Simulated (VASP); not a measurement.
# TiPd3 (Pm-3m) in VASP: a series of runs, part 2 of 2

VASP 6.6.1. Earlier steps stand in the parts before.

## 3. Single point, r2SCAN

This run uses another cell than the first one, of 15.07 Å³/atom.

Contents of POSCAR:

```
TiPd3
1.0
    3.9211853300      0.0000000000      0.0000000000
    0.0000000000      3.9211853300      0.0000000000
    0.0000000000      0.0000000000      3.9211853300
Ti Pd
1 3
Direct
    0.0000000000      0.0000000000      0.0000000000
    0.0000000000      0.5000000000      0.5000000000
    0.5000000000      0.0000000000      0.5000000000
    0.5000000000      0.5000000000      0.0000000000
```

Contents of INCAR.step1:

```
SYSTEM = TiPd3
  PREC = Accurate
  ENCUT = 520
  ISMEAR = -1
  SIGMA = 0.1
  LREAL = .False.
  LASPH = .True.
  NELM = 60
  NBANDS = 29
  GGA = PE
  ALGO = Normal
  EDIFF = 1E-4
  LWAVE = .True.
  LCHARG = .False.
```

Contents of INCAR.step2:

```
SYSTEM = TiPd3
  PREC = Accurate
  ENCUT = 520
  EDIFF = 1E-7
  ISMEAR = -1
  SIGMA = 0.1
  LREAL = .False.
  LASPH = .True.
  NELM = 60
  ALGO = Normal
  ISIF = 2
  LWAVE = .False.
  LCHARG = .False.
  METAGGA = R2SCAN
  LMIXTAU = .True.
  NBANDS = 29
  ISTART = 1
```

Contents of KPOINTS:

```
Automatic mesh
0
Gamma
  9 9 9
  0 0 0
```

Potentials or basis: VASP PAW PBE potentials, release 64 (Ti_sv, Pd).

Launch:

```sh
$ cat potpaw_PBE.64/Ti_sv/POTCAR potpaw_PBE.64/Pd/POTCAR > POTCAR
$ cp INCAR.step1 INCAR
$ mpirun -np 1 vasp_std > vasp.out
$ cp INCAR.step2 INCAR
$ mpirun -np 1 vasp_std > vasp.out
```

OUTCAR:

```text
SYSTEM = TiPd3
   PREC = Accurate
   ENCUT = 520
   EDIFF = 1E-7
   ISMEAR = -1
   LREAL = .False.
   LASPH = .True.
   NELM = 60
   ISIF = 2
   METAGGA = R2SCAN
   ISTART = 1

 ion  position               nearest neighbor table
   1  0.000  0.000  0.000-   2 2.77   3 2.77   4 2.77   2 2.77   3 2.77   2 2.77   4 2.77   2 2.77
                             3 2.77   4 2.77   3 2.77   4 2.77
   2  0.000  0.500  0.500-   1 2.77   3 2.77   4 2.77   1 2.77   4 2.77   1 2.77   3 2.77   1 2.77
                             3 2.77   4 2.77   4 2.77   3 2.77
   3  0.500  0.000  0.500-   1 2.77   2 2.77   4 2.77   1 2.77   4 2.77   2 2.77   4 2.77   4 2.77
                             1 2.77   2 2.77   1 2.77   2 2.77
   4  0.500  0.500  0.000-   1 2.77   2 2.77   3 2.77   2 2.77   3 2.77   1 2.77   3 2.77   3 2.77
                             1 2.77   2 2.77   2 2.77   1 2.77

  LATTYP: Found a simple cubic cell.
 ALAT       =     3.9211853300

  Lattice vectors:

 A1 = (   3.9211853300,   0.0000000000,   0.0000000000)
 A2 = (   0.0000000000,   3.9211853300,   0.0000000000)
 A3 = (   0.0000000000,   0.0000000000,   3.9211853300)

Analysis of symmetry for initial positions (statically):
=====================================================================
 Subroutine PRICEL returns:
 Original cell was already a primitive cell.

 Routine SETGRP: Setting up the symmetry group for a
 simple cubic supercell.

 Subroutine GETGRP returns: Found 48 space group operations
 (whereof 48 operations were pure point group operations)
 out of a pool of 48 trial point group operations.

The static configuration has the point symmetry O_h .

Analysis of symmetry for dynamics (positions and initial velocities):
=====================================================================
 Subroutine PRICEL returns:
 Original cell was already a primitive cell.

 Routine SETGRP: Setting up the symmetry group for a
 simple cubic supercell.

 Subroutine GETGRP returns: Found 48 space group operations
 (whereof 48 operations were pure point group operations)
 out of a pool of 48 trial point group operations.

The dynamic configuration has the point symmetry O_h .

 Subroutine INISYM returns: Found 48 space group operations
 (whereof 48 operations are pure point group operations),
 and found     1 'primitive' translations

----------------------------------------------------------------------------------------

                                     Primitive cell

  volume of cell :      60.2909

  direct lattice vectors                    reciprocal lattice vectors
     3.921185330  0.000000000  0.000000000     0.255024926  0.000000000  0.000000000
     0.000000000  3.921185330  0.000000000     0.000000000  0.255024926  0.000000000
     0.000000000  0.000000000  3.921185330     0.000000000  0.000000000  0.255024926

  length of vectors
     3.921185330  3.921185330  3.921185330     0.255024926  0.255024926  0.255024926

  position of ions in fractional coordinates (direct lattice)
     0.000000000  0.000000000  0.000000000
     0.000000000  0.500000000  0.500000000
     0.500000000  0.000000000  0.500000000
     0.500000000  0.500000000  0.000000000

  ion indices of the primitive-cell ions
   primitive index   ion index
[... 28 lines left out ...]

 Found     35 irreducible k-points:

 Following reciprocal coordinates:
            Coordinates               Weight
  0.000000  0.000000  0.000000      1.000000
  0.111111  0.000000  0.000000      6.000000
  0.222222  0.000000  0.000000      6.000000
  0.333333  0.000000  0.000000      6.000000
  0.444444  0.000000  0.000000      6.000000
  0.111111  0.111111  0.000000     12.000000
[... 16 lines left out ...]
  0.333333  0.333333  0.111111     24.000000
  0.444444  0.333333  0.111111     48.000000
 [... further k-points ...]
   k-points           NKPTS =     35   k-points in BZ     NKDIM =     35   number of bands    NBANDS=     29
   number of dos      NEDOS =    301   number of ions     NIONS =      4
   total plane-waves  NPLWV =  27000
   dimension x,y,z NGX =    30 NGY =   30 NGZ =   30
   dimension x,y,z NGXF=    60 NGYF=   60 NGZF=   60
   ions per type =               1   3
   NGX,Y,Z   is equivalent  to a cutoff of  12.72, 12.72, 12.72 a.u.
   NGXF,Y,Z  is equivalent  to a cutoff of  25.44, 25.44, 25.44 a.u.
 SYSTEM =  TiPd3
   PREC   = accura    normal or accurate (medium, high low for compatibility)
   ISTART =      1    job   : 0-new  1-cont  2-samecut
   ICHARG =      0    charge: 1-file 2-atom 10-const
   ISPIN  =      1    spin polarized calculation?
   LNONCOLLINEAR =      F non collinear calculations
   LSORBIT =      F    spin-orbit coupling
   LASPH  =      T    aspherical Exc in radial PAW
   ENCUT  =  520.0 eV  38.22 Ry    6.18 a.u.   7.29  7.29  7.29*2*pi/ulx,y,z
   NELM   =     60;   NELMIN=  2; NELMDL=  0     # of ELM steps
   EDIFF  = 0.1E-06   stopping-criterion for ELM
   LREAL  =      F    real-space projection
   EDIFFG = 0.1E-05   stopping-criterion for IOM
   NSW    =      0    number of steps for IOM
   IBRION =     -1    ionic relax: 0-MD 1-quasi-New 2-CG
   NFREE  =      0    steps in history (QN), initial steepest desc. (CG)
   ISIF   =      2    stress and relaxation
   ISYM   =      2    0-nonsym 1-usesym 2-fastsym
   POTIM  = 0.5000    time-step for ionic-motion
   TEBEG  =    0.0;   TEEND  =   0.0 temperature during run
   PSTRESS=    0.0 pullay stress
   NELECT =      42.0000    total number of electrons
   NUPDOWN=      -1.0000    fix difference up-down
   EMIN   =  10.00;   EMAX   =-10.00  energy-range for DOS
   EFERMI =   0.00;   METHOD = LEGACY
   ISMEAR =    -1;   SIGMA  =   0.10  broadening in eV -4-tet -1-fermi 0-gaus
   EFERMI_NEDOS =   21; number of points for ismear=-14 and -15
   IALGO  =     38    algorithm
   IMIX   =      4    mixing-type and parameters
     AMIX     =   0.40;   BMIX     =  1.00
     AMIX_MAG =   1.60;   BMIX_MAG =  1.00
  volume/ion in A,a.u.               =      15.07       101.72
  Fermi-wavevector in a.u.,A,eV,Ry     =   1.451244  2.742454 28.655371  2.106110
  Thomas-Fermi vector in A             =   2.568764
   LORBIT       =      0    0 simple, 1 ext, 2 COOP (PROOUT), +10 PAW based schemes
   METAGGA = R2SCAN    functional components
   LHFCALC =     F    Hartree Fock is set to
   AEXX    =    0.0000 exact exchange contribution
   IVDW    =     0    specifies the selected vdW correction
   LEPSILON=     F    determine dielectric tensor
   LRPA    =     F    only Hartree local field effects (RPA)
 non-spin polarized calculation
  energy-cutoff  :      520.00
  volume of cell :       60.29
 maximum number of plane-waves:      1647
 NGX is ok and might be reduce to    30
   NGX = 15   NGY = 15   NGZ = 15

 number of electron      42.0000020 magnetization

 Free energy of the ion-electron system (eV)
  ---------------------------------------------------
  ext. energy  EPLUGINS =         0.00000000
  ---------------------------------------------------
  free energy    TOTEN  =       -84.46006180 eV

  energy without entropy =      -84.41058781  energy(sigma->0) =      -84.43532481

 E-fermi :  10.3351     XC(G=0): -13.8908

 val. band max:       10.2359602016   @ k =   0.2222   0.1111   0.0000
 cond. band min:      10.3424597554   @ k =   0.4444   0.0000   0.0000
 fundamental gap:      0.1064995538
 Fermi energy:        10.3350763844

 k-point     1 :       0.0000    0.0000    0.0000
  band No.  band energies     occupation
      1     -50.2687      2.00000
      2     -25.4279      2.00000
      3     -25.4279      2.00000
      4     -25.4279      2.00000
      5       2.3305      2.00000
      6       4.1776      2.00000
[... 757 lines left out ...]
     28      14.8742      0.00000
     29      18.7258      0.00000

 [... further k-points ...]

------------------------ aborting loop because EDIFF is reached ----------------------------------------

  FORCE on cell =-STRESS in cart. coord.  units (eV):
  Direction    XX          YY          ZZ          XY          YZ          ZX
  --------------------------------------------------------------------------------------
  -------------------------------------------------------------------------------------
  Total       -1.2323087     -1.2323087     -1.2323087      0.0000000      0.0000000     -0.0000000
  in kB      -32.7474889    -32.7474889    -32.7474889      0.0000000      0.0000000     -0.0000000
  external PRESSURE =     -32.7474889 kB  Pullay stress =       0.0000000 kB

 VOLUME and BASIS-vectors are now :
 -----------------------------------------------------------------------------
  energy-cutoff  :      520.00
  volume of cell :       60.29
      direct lattice vectors                 reciprocal lattice vectors
     3.921185330  0.000000000  0.000000000     0.255024926  0.000000000  0.000000000
     0.000000000  3.921185330  0.000000000     0.000000000  0.255024926  0.000000000
     0.000000000  0.000000000  3.921185330     0.000000000  0.000000000  0.255024926

 POSITION                                       TOTAL-FORCE (eV/Angst)
 -----------------------------------------------------------------------------------
      0.00000      0.00000      0.00000         0.000000      0.000000      0.000000
      0.00000      1.96059      1.96059         0.000000      0.000000      0.000000
      1.96059      0.00000      1.96059         0.000000      0.000000      0.000000
      1.96059      1.96059      0.00000         0.000000      0.000000      0.000000
 -----------------------------------------------------------------------------------
    total drift:                                0.000000      0.000000     -0.000000

  FREE ENERGIE OF THE ION-ELECTRON SYSTEM (eV)
  ---------------------------------------------------
  free  energy   TOTEN  =       -84.4600618027 eV

  energy  without entropy=      -84.4105878086  energy(sigma->0) =      -84.43532481
```

Run time: 2 min. Hardware: 1 thread of Intel Xeon 6975P-C (Granite Rapids), shared host; peak memory 0.2 GiB.

What came out:

| Quantity | Value |
| --- | --- |
| Free energy | -84.4601 eV |
| Pressure | -3.3 GPa |
| Band gap on the k mesh | zero (bands 21 and 22 overlap by 1.24 eV) |

Caveat: the pressure is far from zero, so the cell isn’t at rest at this level; the potentials were made for another functional, which shifts forces and pressure.
